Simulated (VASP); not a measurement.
# LaFePO: structure and properties in VASP

Aim: relax LaFePO with LDA + U, compute its properties on that cell and hold them against experiment. The steps: full relaxation (LDA + U), second relaxation, density, ELF and potential (LDA + U), band structure (LDA + U), total and projected DOS (LDA + U) and zone-centre phonons (LDA + U). The start is a computed cell from the Materials Project.

Method: LDA, DFT+U (Fe d 4 eV), spin-polarised from a ferromagnetic start; plane waves and PAW (La, Fe, P, O), in VASP 6.6.1.

**What experiment says.**

“Absence of strong magnetic fluctuations in the iron phosphide superconductors LaFePO and Sr2ScO3FeP” (2013, arxiv:1302.5057) reports for LaFePO, tetragonal ZrCuSiAs-type, by powder XRD, Rietveld refinement (polycrystalline, solid-state reaction, 300 K): lattice constant a (a = b) 3.9646 ± 0.0002 Å [sample-to-sample standard deviation 0.0003 Å; XRD temperature not stated in passage …]; lattice constant c 8.5187 ± 0.0005 Å [sample-to-sample standard deviation 0.001 Å; XRD temperature not stated in passage …].

### Step 1. The structure

Before any relaxation, the start is as follows. It takes space group P4/nmm (No. 129, tetragonal). Conventional cell: a = 4.069 Å, b = 4.069 Å, c = 9.085 Å, α = 90.00°, β = 90.00°, γ = 90.00°. Nearest to La lie 4 O at 2.38 Å. Nearest to Fe lie 4 P at 2.53 Å. Nearest to P lie 4 Fe at 2.53 Å. Nearest to O lie 4 La at 2.38 Å. Farther neighbours and most contacts between anions are not listed.

Structure file:

```xyz
8
Lattice="4.0689 0.0000 0.0000 0.0000 4.0689 0.0000 0.0000 0.0000 9.0850" Properties=species:S:1:pos:R:3 pbc="T T T"
La    2.0344    0.0000    1.2278
La    0.0000    2.0344    7.8571
Fe    0.0000    0.0000    4.5425
Fe    2.0344    2.0344    4.5425
P     2.0344    0.0000    6.0484
P     0.0000    2.0344    3.0366
O     0.0000    0.0000    0.0000
O     2.0344    2.0344    0.0000
```

### Step 2. Full relaxation (LDA + U)

Properties are meant for the cell that this level of theory prefers, so cell and atoms are relaxed first (ISIF = 3) until forces and stress are small; EDIFFG sets the threshold. LDA, the lowest rung, knows the local density alone. A Hubbard U penalises fractional filling of the localised shell, which semilocal functionals favour.

Input file INCAR:

```
SYSTEM = LaFePO
PREC = Accurate
ENCUT = 520
EDIFF = 1E-06
NELM = 150
ISMEAR = 0
SIGMA = 0.05
LREAL = .FALSE.
ALGO = Normal
GGA = CA
NBANDS = 46
ISPIN = 2
MAGMOM = 0 0 3 3 0 0 0 0
LDAU = .TRUE.
LDAUTYPE = 2
LDAUL = -1 2 -1 -1
LDAUU = 0 4 0 0
LDAUJ = 0 0 0 0
LDAUPRINT = 1
LASPH = .TRUE.
LMAXMIX = 6
AMIX = 0.2
BMIX = 1E-04
AMIX_MAG = 0.8
BMIX_MAG = 1E-04
LORBIT = 11
LWAVE = .FALSE.
LCHARG = .FALSE.
KPAR = 4
IBRION = 2
NSW = 60
ISIF = 3
EDIFFG = -0.01
```

Input file POSCAR:

```
LaFePO
1.0
    4.0688790000      0.0000000000      0.0000000000
    0.0000000000      4.0688790000      0.0000000000
    0.0000000000      0.0000000000      9.0849810000
La Fe P O
2 2 2 2
Direct
    0.5000000000      0.0000000000      0.1351510000
    0.0000000000      0.5000000000      0.8648490000
    0.0000000000      0.0000000000      0.5000000000
    0.5000000000      0.5000000000      0.5000000000
    0.5000000000      0.0000000000      0.6657530000
    0.0000000000      0.5000000000      0.3342470000
    0.0000000000      0.0000000000      0.0000000000
    0.5000000000      0.5000000000      0.0000000000
```

Input file KPOINTS:

```
Automatic mesh
0
Gamma
6 6 3
0 0 0
```

The projector-augmented-wave data sets are La, Fe, P and O (LDA family, release 64).

Run with:

```console
mpirun -np 4 vasp_std
```

What it wrote:

```text
[banner, memory and clock lines left out]
running    4 mpi-ranks, on    1 nodes
 distrk:  each k-point on    1 cores,    4 groups
 distr:  one band on    1 cores,    1 groups

 POSCAR found type information on POSCAR LaFeP O
 POSCAR found :  4 types and       8 ions
 LDA part: xc-table for (Slater(with rela. corr.)+CA(PZ))
 , standard interpolation
 POSCAR, INCAR and KPOINTS ok, starting setup
 FFT: planning ... GRIDC
 FFT: planning ... GRID_SOFT
 FFT: planning ... GRID
 WAVECAR not read
 entering main loop
       N       E                     dE             d eps       ncg     rms          rms(c)
DAV:   1     0.622939447824E+03    0.62294E+03   -0.21917E+04  3720   0.181E+03
DAV:   2     0.108555368814E+03   -0.51438E+03   -0.46380E+03  4126   0.356E+02
DAV:   3    -0.483433438836E+02   -0.15690E+03   -0.14663E+03  5050   0.191E+02
DAV:   4    -0.697833436482E+02   -0.21440E+02   -0.20424E+02  6600   0.746E+01
DAV:   5    -0.715918694376E+02   -0.18085E+01   -0.17755E+01  6354   0.223E+01    0.290E+01
DAV:   6    -0.787917753404E+02   -0.71999E+01   -0.25321E+02  6464   0.984E+01    0.576E+01
DAV:   7    -0.604766047752E+02    0.18315E+02   -0.12583E+02  6068   0.841E+01    0.140E+01
DAV:   8    -0.620329130176E+02   -0.15563E+01   -0.21588E+01  6344   0.227E+01    0.116E+01
DAV:   9    -0.611053523685E+02    0.92756E+00   -0.12355E+01  6552   0.269E+01    0.675E+00
DAV:  10    -0.612766742323E+02   -0.17132E+00   -0.30038E+00  6668   0.101E+01    0.696E+00
DAV:  11    -0.610582231665E+02    0.21845E+00   -0.17227E+00  6522   0.849E+00    0.361E+00
DAV:  12    -0.611166761022E+02   -0.58453E-01   -0.36049E-01  6768   0.355E+00    0.217E+00
DAV:  13    -0.611199370315E+02   -0.32609E-02   -0.91157E-02  6056   0.253E+00    0.112E+00
DAV:  14    -0.611196587578E+02    0.27827E-03   -0.10022E-01  5976   0.247E+00    0.799E-01
DAV:  15    -0.611363534306E+02   -0.16695E-01   -0.46470E-02  6552   0.132E+00    0.616E-01
DAV:  16    -0.611427535381E+02   -0.64001E-02   -0.19759E-02  6096   0.876E-01    0.550E-01
DAV:  17    -0.611466759778E+02   -0.39224E-02   -0.43504E-03  6568   0.374E-01    0.541E-01
DAV:  18    -0.611456284021E+02    0.10476E-02   -0.53775E-04  6488   0.157E-01    0.545E-01
DAV:  19    -0.611600377931E+02   -0.14409E-01   -0.40477E-02  5744   0.949E-01    0.422E-01
DAV:  20    -0.611643630789E+02   -0.43253E-02   -0.79371E-02  5776   0.147E+00    0.363E-01
DAV:  21    -0.611654457856E+02   -0.10827E-02   -0.10979E-02  5664   0.832E-01    0.222E-01
DAV:  22    -0.611655588253E+02   -0.11304E-03   -0.29154E-03  6184   0.413E-01    0.162E-01
DAV:  23    -0.611653720111E+02    0.18681E-03   -0.16324E-03  5976   0.269E-01    0.929E-02
DAV:  24    -0.611654081403E+02   -0.36129E-04   -0.52106E-04  6016   0.165E-01    0.624E-02
DAV:  25    -0.611653615282E+02    0.46612E-04   -0.35127E-04  6088   0.125E-01    0.441E-02
DAV:  26    -0.611653497025E+02    0.11826E-04   -0.14007E-04  6520   0.914E-02    0.208E-02
DAV:  27    -0.611653705608E+02   -0.20858E-04   -0.13974E-04  5760   0.727E-02    0.271E-02
DAV:  28    -0.611653737265E+02   -0.31657E-05   -0.38207E-05  5272   0.493E-02    0.152E-02
DAV:  29    -0.611653764851E+02   -0.27586E-05   -0.16115E-05  5456   0.207E-02    0.170E-02
DAV:  30    -0.611653775596E+02   -0.10745E-05   -0.33706E-05  5216   0.463E-02    0.927E-03
DAV:  31    -0.611653780411E+02   -0.48148E-06   -0.16385E-05  5472   0.283E-02    0.401E-03
DAV:  32    -0.611653782695E+02   -0.22840E-06   -0.23568E-06  3720   0.103E-02
   1 F= -.61165378E+02 E0= -.61163800E+02  d E =-.611654E+02  mag=     7.3603
 curvature:   0.00 expect dE= 0.000E+00 dE for cont linesearch  0.000E+00
 trial: gam= 0.00000 g(F)=  0.758E-01 g(S)=  0.132E+01 ort = 0.000E+00 (trialstep = 0.100E+01)
 search vector abs. value=  0.140E+01
 bond charge predicted
       N       E                     dE             d eps       ncg     rms          rms(c)
DAV:   1    -0.702099752002E+02   -0.90446E+01   -0.24322E+02  5300   0.122E+02    0.242E+01
DAV:   2    -0.644892417458E+02    0.57207E+01   -0.23258E+01  6296   0.624E+01    0.134E+01
DAV:   3    -0.627159510406E+02    0.17733E+01   -0.53205E+00  6718   0.224E+01    0.819E+00
DAV:   4    -0.615798259889E+02    0.11361E+01   -0.38776E+00  6440   0.144E+01    0.315E+00
DAV:   5    -0.613681730260E+02    0.21165E+00   -0.92526E-01  7080   0.653E+00    0.171E+00
DAV:   6    -0.613602188380E+02    0.79542E-02   -0.23122E-01  6920   0.268E+00    0.140E+00
DAV:   7    -0.613600480309E+02    0.17081E-03   -0.66539E-02  7130   0.149E+00    0.964E-01
DAV:   8    -0.613620308525E+02   -0.19828E-02   -0.26406E-02  6470   0.105E+00    0.452E-01
DAV:   9    -0.613621130572E+02   -0.82205E-04   -0.21193E-02  7202   0.804E-01    0.266E-01
DAV:  10    -0.613626305523E+02   -0.51750E-03   -0.33956E-03  5936   0.388E-01    0.238E-01
DAV:  11    -0.613630855681E+02   -0.45502E-03   -0.10950E-03  7136   0.256E-01    0.165E-01
DAV:  12    -0.613633077670E+02   -0.22220E-03   -0.99930E-04  6672   0.206E-01    0.843E-02
DAV:  13    -0.613633215432E+02   -0.13776E-04   -0.38317E-04  6234   0.159E-01    0.496E-02
DAV:  14    -0.613633675113E+02   -0.45968E-04   -0.13252E-04  6816   0.765E-02    0.406E-02
DAV:  15    -0.613634012337E+02   -0.33722E-04   -0.47128E-05  5864   0.537E-02    0.354E-02
DAV:  16    -0.613634921258E+02   -0.90892E-04   -0.42832E-04  5608   0.135E-01    0.229E-02
DAV:  17    -0.613635241165E+02   -0.31991E-04   -0.19470E-04  5304   0.811E-02    0.196E-02
DAV:  18    -0.613635386285E+02   -0.14512E-04   -0.82619E-05  5592   0.543E-02    0.157E-02
DAV:  19    -0.613635421239E+02   -0.34954E-05   -0.52577E-05  5224   0.591E-02    0.509E-03
DAV:  20    -0.613635436786E+02   -0.15547E-05   -0.17507E-05  5436   0.258E-02    0.346E-03
DAV:  21    -0.613635438502E+02   -0.17156E-06   -0.14248E-06  3112   0.863E-03
   2 F= -.61363544E+02 E0= -.61358900E+02  d E =-.198166E+00  mag=     6.9159
[... from here on, the cycles between the ionic steps are left out ...]
   3 F= -.61601578E+02 E0= -.61599626E+02  d E =-.436199E+00  mag=     7.2799
   4 F= -.61708660E+02 E0= -.61705449E+02  d E =-.107082E+00  mag=     7.2050
   5 F= -.61722600E+02 E0= -.61718712E+02  d E =-.121022E+00  mag=     7.0951
   6 F= -.61722578E+02 E0= -.61718679E+02  d E =-.121001E+00  mag=     7.1024
   7 F= -.61726108E+02 E0= -.61722564E+02  d E =-.352926E-02  mag=     7.0864
   8 F= -.61727267E+02 E0= -.61723998E+02  d E =-.468843E-02  mag=     7.0757
   9 F= -.61727220E+02 E0= -.61723929E+02  d E =0.471875E-04  mag=     7.0444
  10 F= -.61727570E+02 E0= -.61724275E+02  d E =-.303581E-03  mag=     7.0598
  11 F= -.61727565E+02 E0= -.61724273E+02  d E =-.298329E-03  mag=     7.0583
  12 F= -.61727569E+02 E0= -.61724278E+02  d E =-.302410E-03  mag=     7.0596
  13 F= -.61727570E+02 E0= -.61724279E+02  d E =-.303405E-03  mag=     7.0601
  14 F= -.61727576E+02 E0= -.61724308E+02  d E =-.627049E-05  mag=     7.0618
 trial-energy change:   -0.000006  1 .order   -0.000011   -0.000098    0.000076
 step:   0.5614(harm=  0.6033)  dis= 0.00068  next Energy=   -61.727595 (dE=-0.249E-04)
 bond charge predicted
       N       E                     dE             d eps       ncg     rms          rms(c)
DAV:   1    -0.617276063524E+02   -0.29798E-04   -0.24544E-03  5300   0.322E-01    0.496E-02
DAV:   2    -0.617276018423E+02    0.45102E-05   -0.35902E-04  6448   0.177E-01    0.277E-02
DAV:   3    -0.617275989086E+02    0.29337E-05   -0.27992E-05  6804   0.476E-02    0.161E-02
DAV:   4    -0.617275947688E+02    0.41398E-05   -0.85006E-06  5588   0.210E-02    0.824E-03
DAV:   5    -0.617275936116E+02    0.11571E-05   -0.68238E-06  5864   0.175E-02    0.419E-03
DAV:   6    -0.617275936082E+02    0.34270E-08   -0.65779E-07  3174   0.936E-03
  15 F= -.61727594E+02 E0= -.61724313E+02  d E =-.233853E-04  mag=     7.0607
 curvature:  -0.30 expect dE=-0.146E-04 dE for cont linesearch -0.191E-08
 trial: gam= 0.52977 g(F)=  0.142E-04 g(S)=  0.347E-04 ort = 0.761E-06 (trialstep = 0.971E+00)
 search vector abs. value=  0.752E-04
 reached required accuracy - stopping structural energy minimisation
```

The job ended after 12 min (4 MPI ranks of Intel Xeon Platinum 8488C (Sapphire Rapids), shared host; peak memory 1.6 GiB).

Lines that name or quote the potential files are left out of all logs, and their timing lines are given in words.

[end of part 1 of 6]

[Lines on the potential files, build, host, timing and source positions are cut from VASP's logs without a mark.]

[Logs are printed without paths, hosts, clocks, repeated set-up lines and the standing remarks that a program may print on its own settings, such as how far it seeks lower states.]

[Hosts, paths, dates, database ids (printed as entryN), source tags and the programs' standing remarks are cut or masked in the printed files.]

[A measured line is paired with the nearest computed mode of its activity, which favours agreement.]

[In band tables of VASP the shares of atoms and orbitals are scaled to a sum of 1 inside the atoms' spheres.]
